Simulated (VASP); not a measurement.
# BePd (Pm-3m) in VASP: further runs

Runs on BePd. Level: r2SCAN. Tasks: single point.

Program: VASP 6.6.1. These are calculated values, not measurements. Logs are shortened: lines on timing, memory, paths and dates and some standing lists are left out, and cuts for length are marked.

### Step 1. The cell of the first run

Symmetry: Pm-3m, No. 221, cubic system. Conventional cell: a = 2.729 Å, b = 2.729 Å, c = 2.729 Å, α = 90.00°, β = 90.00°, γ = 90.00°. Be (site symmetry m-3m) is surrounded by 8 Pd at 2.36 Å. Pd (site symmetry m-3m) is surrounded by 8 Be at 2.36 Å.

### Step 2. Single point, r2SCAN (strain -0.030 along x and y, -0.030 along z, atoms carried along)

Input file POSCAR:

```
BePd
1.0
    2.7286100000      0.0000000000      0.0000000000
    0.0000000000      2.7286100000      0.0000000000
    0.0000000000      0.0000000000      2.7286100000
Be Pd
1 1
Direct
    0.0000000000      0.0000000000      0.0000000000
    0.5000000000      0.5000000000      0.5000000000
```

Input file INCAR.step1:

```
ALGO = Normal
EDIFF = 1E-4
ENCUT = 520
GGA = PE
ISMEAR = 0
LASPH = True
LCHARG = False
LREAL = False
LWAVE = True
NBANDS = 13
NELM = 60
PREC = Accurate
SIGMA = 0.15
```

Input file INCAR.step2:

```
ALGO = Normal
EDIFF = 1E-7
ENCUT = 520
ISIF = 2
ISMEAR = 0
ISTART = 1
LASPH = True
LCHARG = False
LMIXTAU = True
LREAL = False
LWAVE = False
METAGGA = R2SCAN
NBANDS = 13
NELM = 60
PREC = Accurate
SIGMA = 0.15
```

Input file KPOINTS:

```
k-points
0
Gamma
  16 16 16
```

Potentials or basis: VASP PAW PBE potentials, release 64 (Be, Pd).

Run with:

```sh
$ cat potpaw_PBE.64/Be/POTCAR potpaw_PBE.64/Pd/POTCAR > POTCAR
$ cp INCAR.step1 INCAR
$ mpirun -np 1 vasp_std > vasp.out
$ cp INCAR.step2 INCAR
$ mpirun -np 1 vasp_std > vasp.out
```

OUTCAR:

```text
EDIFF = 1E-7
   ENCUT = 520
   ISIF = 2
   ISMEAR = 0
   ISTART = 1
   LASPH = True
   LREAL = False
   METAGGA = R2SCAN
   NELM = 60
   PREC = Accurate

 ion  position               nearest neighbor table
   1  0.000  0.000  0.000-   2 2.36   2 2.36   2 2.36   2 2.36   2 2.36   2 2.36   2 2.36   2 2.36

   2  0.500  0.500  0.500-   1 2.36   1 2.36   1 2.36   1 2.36   1 2.36   1 2.36   1 2.36   1 2.36

  LATTYP: Found a simple cubic cell.
 ALAT       =     2.7286100000

  Lattice vectors:

 A1 = (   2.7286100000,   0.0000000000,   0.0000000000)
 A2 = (   0.0000000000,   2.7286100000,   0.0000000000)
 A3 = (   0.0000000000,   0.0000000000,   2.7286100000)

Analysis of symmetry for initial positions (statically):
=====================================================================
 Subroutine PRICEL returns:
 Original cell was already a primitive cell.

 Routine SETGRP: Setting up the symmetry group for a
 simple cubic supercell.

 Subroutine GETGRP returns: Found 48 space group operations
 (whereof 48 operations were pure point group operations)
 out of a pool of 48 trial point group operations.

The static configuration has the point symmetry O_h .

Analysis of symmetry for dynamics (positions and initial velocities):
=====================================================================
 Subroutine PRICEL returns:
 Original cell was already a primitive cell.

 Routine SETGRP: Setting up the symmetry group for a
 simple cubic supercell.

 Subroutine GETGRP returns: Found 48 space group operations
 (whereof 48 operations were pure point group operations)
 out of a pool of 48 trial point group operations.

The dynamic configuration has the point symmetry O_h .

 Subroutine INISYM returns: Found 48 space group operations
 (whereof 48 operations are pure point group operations),
 and found     1 'primitive' translations

----------------------------------------------------------------------------------------

                                     Primitive cell

  volume of cell :      20.3154

  direct lattice vectors                    reciprocal lattice vectors
     2.728610000  0.000000000  0.000000000     0.366486966  0.000000000  0.000000000
     0.000000000  2.728610000  0.000000000     0.000000000  0.366486966  0.000000000
     0.000000000  0.000000000  2.728610000     0.000000000  0.000000000  0.366486966

  length of vectors
     2.728610000  2.728610000  2.728610000     0.366486966  0.366486966  0.366486966

  position of ions in fractional coordinates (direct lattice)
[... 91 lines left out ...]
   NUPDOWN=      -1.0000    fix difference up-down
   EMIN   =  10.00;   EMAX   =-10.00  energy-range for DOS
   EFERMI =   0.00;   METHOD = LEGACY
   ISMEAR =     0;   SIGMA  =   0.15  broadening in eV -4-tet -1-fermi 0-gaus
   EFERMI_NEDOS =   21; number of points for ismear=-14 and -15
   IALGO  =     38    algorithm
   IMIX   =      4    mixing-type and parameters
     AMIX     =   0.40;   BMIX     =  1.00
     AMIX_MAG =   1.60;   BMIX_MAG =  1.00
  volume/ion in A,a.u.               =      10.16        68.55
  Fermi-wavevector in a.u.,A,eV,Ry     =   1.373601  2.595729 25.671178  1.886778
  Thomas-Fermi vector in A             =   2.499103
   LORBIT       =      0    0 simple, 1 ext, 2 COOP (PROOUT), +10 PAW based schemes
   METAGGA = R2SCAN    functional components
   LHFCALC =     F    Hartree Fock is set to
   AEXX    =    0.0000 exact exchange contribution
   IVDW    =     0    specifies the selected vdW correction
   LEPSILON=     F    determine dielectric tensor
   LRPA    =     F    only Hartree local field effects (RPA)
 non-spin polarized calculation
 Gauss-broadening in eV      SIGMA  =   0.15
  energy-cutoff  :      520.00
  volume of cell :       20.32
 maximum number of plane-waves:       560
   NGX = 11   NGY = 11   NGZ = 11

 number of electron      12.0000007 magnetization

 Free energy of the ion-electron system (eV)
  ---------------------------------------------------
  ext. energy  EPLUGINS =         0.00000000
  ---------------------------------------------------
  free energy    TOTEN  =       -28.33943773 eV

  energy without entropy =      -28.33181041  energy(sigma->0) =      -28.33562407

 E-fermi :  11.3048     XC(G=0): -14.0023

 val. band max:       11.2911218994   @ k =   0.5000   0.1875   0.0625
 cond. band min:      11.3086355987   @ k =   0.5000   0.3125   0.1250
 fundamental gap:      0.0175136993
 Fermi energy:        11.3047545273

 k-point     1 :       0.0000    0.0000    0.0000
  band No.  band energies     occupation
      1       0.2609      2.00000
      2       4.6770      2.00000
      3       4.6770      2.00000
      4       8.5719      2.00000
      5       8.5719      2.00000
      6       8.5719      2.00000
      7      17.2709      0.00000
      8      17.2709      0.00000
      9      17.2709      0.00000
     10      26.7519      0.00000
     11      26.7519      0.00000
     12      30.6734      0.00000
     13      32.2051      0.00000
[... 354 lines left out ...]
  band No.  band energies     occupation
      1       3.5401      2.00000
      2       5.0716      2.00000
      3       5.5047      2.00000
      4       6.7991      2.00000
      5       7.4572      2.00000
      6       8.5142      2.00000
      7      11.3128      0.93971
      8      20.9011      0.00000
      9      22.7299      0.00000
     10      24.5345      0.00000
     11      25.5664      0.00000
     12      28.2151      0.00000
     13      29.3955      0.00000

 [... further k-points ...]

------------------------ aborting loop because EDIFF is reached ----------------------------------------

  FORCE on cell =-STRESS in cart. coord.  units (eV):
  Direction    XX          YY          ZZ          XY          YZ          ZX
  --------------------------------------------------------------------------------------
  -------------------------------------------------------------------------------------
  Total        2.7532204      2.7532204      2.7532204     -0.0000000      0.0000000      0.0000000
  in kB      217.1336628    217.1336628    217.1336628     -0.0000000      0.0000000      0.0000000
  external PRESSURE =     217.1336628 kB  Pullay stress =       0.0000000 kB

 VOLUME and BASIS-vectors are now :
 -----------------------------------------------------------------------------
  energy-cutoff  :      520.00
  volume of cell :       20.32
      direct lattice vectors                 reciprocal lattice vectors
     2.728610000  0.000000000  0.000000000     0.366486966  0.000000000  0.000000000
     0.000000000  2.728610000  0.000000000     0.000000000  0.366486966  0.000000000
     0.000000000  0.000000000  2.728610000     0.000000000  0.000000000  0.366486966

 POSITION                                       TOTAL-FORCE (eV/Angst)
 -----------------------------------------------------------------------------------
      0.00000      0.00000      0.00000         0.000000      0.000000      0.000000
      1.36431      1.36431      1.36431         0.000000      0.000000      0.000000
 -----------------------------------------------------------------------------------
    total drift:                               -0.000000      0.000000     -0.000000

  FREE ENERGIE OF THE ION-ELECTRON SYSTEM (eV)
  ---------------------------------------------------
  free  energy   TOTEN  =       -28.3394377346 eV

  energy  without entropy=      -28.3318104096  energy(sigma->0) =      -28.33562407
```

OUTCAR.step1:

```text
EDIFF = 1E-4
   ENCUT = 520
   GGA = PE
   ISMEAR = 0
   LASPH = True
[... 606 lines left out ...]
 -----------------------------------------------------------------------------------
      0.00000      0.00000      0.00000         0.000000      0.000000      0.000000
      1.36431      1.36431      1.36431         0.000000      0.000000      0.000000
 -----------------------------------------------------------------------------------
    total drift:                               -0.000000      0.000000     -0.000000

  FREE ENERGIE OF THE ION-ELECTRON SYSTEM (eV)
  ---------------------------------------------------
  free  energy   TOTEN  =        -9.9884002235 eV

  energy  without entropy=       -9.9802940633  energy(sigma->0) =       -9.98434714
```

OSZICAR.step1:

```text
N       E                     dE             d eps       ncg     rms          rms(c)
DAV:   1     0.498267180182E+02    0.49827E+02   -0.64074E+03  4330   0.889E+02
DAV:   2    -0.999307149810E+01   -0.59820E+02   -0.56343E+02  5065   0.194E+02
DAV:   3    -0.110652212558E+02   -0.10721E+01   -0.10701E+01  5315   0.260E+01
DAV:   4    -0.110719442125E+02   -0.67230E-02   -0.67224E-02  5133   0.235E+00
DAV:   5    -0.110720750995E+02   -0.13089E-03   -0.13089E-03  5436   0.315E-01    0.122E+01
DAV:   6    -0.100969835113E+02    0.97509E+00   -0.72069E+00  4950   0.206E+01    0.364E+00
DAV:   7    -0.100104236178E+02    0.86560E-01   -0.40128E-01  4825   0.545E+00    0.230E+00
DAV:   8    -0.998939990726E+01    0.21024E-01   -0.58527E-03  5345   0.527E-01    0.486E-01
DAV:   9    -0.998839645345E+01    0.10035E-02   -0.89071E-04  5681   0.170E-01    0.468E-02
DAV:  10    -0.998840022353E+01   -0.37701E-05   -0.14942E-05  2795   0.354E-02
   1 F= -.99884002E+01 E0= -.99843471E+01  d E =-.810616E-02
```

It took 47 s on 1 thread of Intel Xeon 6975P-C (Granite Rapids), shared host; peak memory 0.16 GiB.

Results:

```
Free energy            : -28.3394 eV
Pressure               : 21.7 GPa
Band gap on the k mesh : none (metal or under the smearing width)
```

Levels at points of the mesh, in eV from the Fermi level:
| k point | band 2 | band 3 | band 4 | band 5 | band 6 | band 7 | band 8 | band 9 | band 10 | band 11 |
| --- | --- | --- | --- | --- | --- | --- | --- | --- | --- | --- |
| (0.00, 0.00, 0.00) | -6.63 | -6.63 | -2.73 | -2.73 | -2.73 | 5.97 | 5.97 | 5.97 | 15.45 | 15.45 |
| (0.50, 0.00, 0.00) | -6.02 | -5.44 | -4.59 | -4.59 | -2.56 | 0.04 | 11.68 | 11.68 | 11.82 | 16.09 |
| (0.50, 0.50, 0.00) | -5.72 | -3.97 | -3.97 | -2.34 | -2.34 | -1.46 | 6.40 | 7.04 | 9.89 | 17.38 |
| (0.50, 0.50, 0.50) | -7.62 | -7.62 | -1.37 | -1.37 | 5.48 | 6.14 | 6.14 | 6.14 | 7.59 | 7.59 |

Caveat: so large a pressure means that the cell lies far from this level's equilibrium, or that cutoff or potentials fall short; the potentials were made for another functional, which shifts forces and pressure.

### Step 3. Single point, r2SCAN (strain -0.015 along x and y, -0.015 along z, atoms carried along)

Input file POSCAR:

```
BePd
1.0
    2.7708050000      0.0000000000      0.0000000000
    0.0000000000      2.7708050000      0.0000000000
    0.0000000000      0.0000000000      2.7708050000
Be Pd
1 1
Direct
    0.0000000000      0.0000000000      0.0000000000
    0.5000000000      0.5000000000      0.5000000000
```

Input file INCAR.step1:

```
PREC = Accurate
ENCUT = 520
ISMEAR = 0
SIGMA = 0.15
LREAL = False
LASPH = True
NELM = 60
NBANDS = 13
GGA = PE
ALGO = Normal
EDIFF = 1E-4
LWAVE = True
LCHARG = False
```

Input file INCAR.step2:

```
PREC = Accurate
ENCUT = 520
EDIFF = 1E-7
ISMEAR = 0
SIGMA = 0.15
LREAL = False
LASPH = True
NELM = 60
ALGO = Normal
ISIF = 2
LWAVE = False
LCHARG = False
METAGGA = R2SCAN
LMIXTAU = True
NBANDS = 13
ISTART = 1
```

Input file KPOINTS:

```
Automatic mesh
0
Gamma
  16 16 16
```

Potentials or basis: VASP PAW PBE potentials, release 64 (Be, Pd).

Run with:

```sh
$ cat potpaw_PBE.64/Be/POTCAR potpaw_PBE.64/Pd/POTCAR > POTCAR
$ cp INCAR.step1 INCAR
$ mpirun -np 1 vasp_std > vasp.out
$ cp INCAR.step2 INCAR
$ mpirun -np 1 vasp_std > vasp.out
```

OUTCAR:

```text
PREC = Accurate
   ENCUT = 520
   EDIFF = 1E-7
   ISMEAR = 0
   LREAL = False
   LASPH = True
   NELM = 60
   ISIF = 2
   METAGGA = R2SCAN
   ISTART = 1

 ion  position               nearest neighbor table
   1  0.000  0.000  0.000-   2 2.40   2 2.40   2 2.40   2 2.40   2 2.40   2 2.40   2 2.40   2 2.40

   2  0.500  0.500  0.500-   1 2.40   1 2.40   1 2.40   1 2.40   1 2.40   1 2.40   1 2.40   1 2.40

  LATTYP: Found a simple cubic cell.
 ALAT       =     2.7708050000

  Lattice vectors:

 A1 = (   2.7708050000,   0.0000000000,   0.0000000000)
 A2 = (   0.0000000000,   2.7708050000,   0.0000000000)
 A3 = (   0.0000000000,   0.0000000000,   2.7708050000)

Analysis of symmetry for initial positions (statically):
=====================================================================
 Subroutine PRICEL returns:
 Original cell was already a primitive cell.

 Routine SETGRP: Setting up the symmetry group for a
 simple cubic supercell.

 Subroutine GETGRP returns: Found 48 space group operations
 (whereof 48 operations were pure point group operations)
 out of a pool of 48 trial point group operations.

The static configuration has the point symmetry O_h .

Analysis of symmetry for dynamics (positions and initial velocities):
=====================================================================
 Subroutine PRICEL returns:
 Original cell was already a primitive cell.

 Routine SETGRP: Setting up the symmetry group for a
 simple cubic supercell.

 Subroutine GETGRP returns: Found 48 space group operations
 (whereof 48 operations were pure point group operations)
 out of a pool of 48 trial point group operations.

The dynamic configuration has the point symmetry O_h .

 Subroutine INISYM returns: Found 48 space group operations
 (whereof 48 operations are pure point group operations),
 and found     1 'primitive' translations

----------------------------------------------------------------------------------------
[... 117 lines left out ...]
   LORBIT       =      0    0 simple, 1 ext, 2 COOP (PROOUT), +10 PAW based schemes
   METAGGA = R2SCAN    functional components
   LHFCALC =     F    Hartree Fock is set to
   AEXX    =    0.0000 exact exchange contribution
   IVDW    =     0    specifies the selected vdW correction
   LEPSILON=     F    determine dielectric tensor
   LRPA    =     F    only Hartree local field effects (RPA)
 non-spin polarized calculation
 Gauss-broadening in eV      SIGMA  =   0.15
  energy-cutoff  :      520.00
  volume of cell :       21.27
 maximum number of plane-waves:       587
 NGX is ok and might be reduce to    24
   NGX = 11   NGY = 11   NGZ = 11

 number of electron      12.0000003 magnetization

 Free energy of the ion-electron system (eV)
  ---------------------------------------------------
  ext. energy  EPLUGINS =         0.00000000
  ---------------------------------------------------
  free energy    TOTEN  =       -28.43270845 eV

  energy without entropy =      -28.42428079  energy(sigma->0) =      -28.42849462

 E-fermi :  10.5488     XC(G=0): -13.7248

 val. band max:       10.5433214760   @ k =   0.5000   0.3125   0.1250
 cond. band min:      10.5497755003   @ k =   0.5000   0.0625   0.0625
 fundamental gap:      0.0064540243
 Fermi energy:        10.5488417523

 k-point     1 :       0.0000    0.0000    0.0000
  band No.  band energies     occupation
      1      -0.0948      2.00000
      2       4.3272      2.00000
      3       4.3272      2.00000
      4       7.9429      2.00000
      5       7.9429      2.00000
      6       7.9429      2.00000
      7      16.4736      0.00000
      8      16.4736      0.00000
      9      16.4736      0.00000
     10      25.6459      0.00000
     11      25.6459      0.00000
     12      29.2757      0.00000
     13      31.4154      0.00000
[... 354 lines left out ...]
  band No.  band energies     occupation
      1       3.1775      2.00000
      2       4.5989      2.00000
      3       5.0986      2.00000
      4       6.2998      2.00000
      5       6.8955      2.00000
      6       7.8903      2.00000
      7      10.5290      1.14870
      8      19.9565      0.00000
      9      21.6919      0.00000
     10      23.4522      0.00000
     11      24.6403      0.00000
     12      27.0866      0.00000
     13      28.2713      0.00000

 [... further k-points ...]
[... 5 lines left out ...]
  --------------------------------------------------------------------------------------
  -------------------------------------------------------------------------------------
  Total        1.3168724      1.3168724      1.3168724      0.0000000     -0.0000000      0.0000000
  in kB       99.1828085     99.1828085     99.1828085      0.0000000     -0.0000000      0.0000000
  external PRESSURE =      99.1828085 kB  Pullay stress =       0.0000000 kB

 VOLUME and BASIS-vectors are now :
 -----------------------------------------------------------------------------
  energy-cutoff  :      520.00
  volume of cell :       21.27
      direct lattice vectors                 reciprocal lattice vectors
     2.770805000  0.000000000  0.000000000     0.360905946  0.000000000  0.000000000
     0.000000000  2.770805000  0.000000000     0.000000000  0.360905946  0.000000000
     0.000000000  0.000000000  2.770805000     0.000000000  0.000000000  0.360905946

 POSITION                                       TOTAL-FORCE (eV/Angst)
 -----------------------------------------------------------------------------------
      0.00000      0.00000      0.00000         0.000000      0.000000      0.000000
      1.38540      1.38540      1.38540         0.000000      0.000000      0.000000
 -----------------------------------------------------------------------------------
    total drift:                                0.000000     -0.000000     -0.000000

  FREE ENERGIE OF THE ION-ELECTRON SYSTEM (eV)
  ---------------------------------------------------
  free  energy   TOTEN  =       -28.4327084455 eV

  energy  without entropy=      -28.4242807901  energy(sigma->0) =      -28.42849462
```

Run time: 45 s. Hardware: 1 thread of Intel Xeon 6975P-C (Granite Rapids), shared host; peak memory 0.18 GiB.

Results:

```
Free energy            : -28.4327 eV
Pressure               : 9.9 GPa
Band gap on the k mesh : none (metal or under the smearing width)
```

Levels at points of the mesh, in eV from the Fermi level:
```
           k point  band 4  band 5  band 6  band 7  band 8  band 9
(0.00, 0.00, 0.00)   -2.61   -2.61   -2.61    5.92    5.92    5.92
(0.50, 0.00, 0.00)   -4.33   -4.33   -2.44    0.01   11.37   11.37
(0.50, 0.50, 0.00)   -3.75   -2.14   -2.14   -1.42    6.09    6.66
(0.50, 0.50, 0.50)   -1.34   -1.34    5.31    6.03    6.03    6.03
```

Caveat: the PAW data sets were made with another functional, which shifts forces and pressure a little.
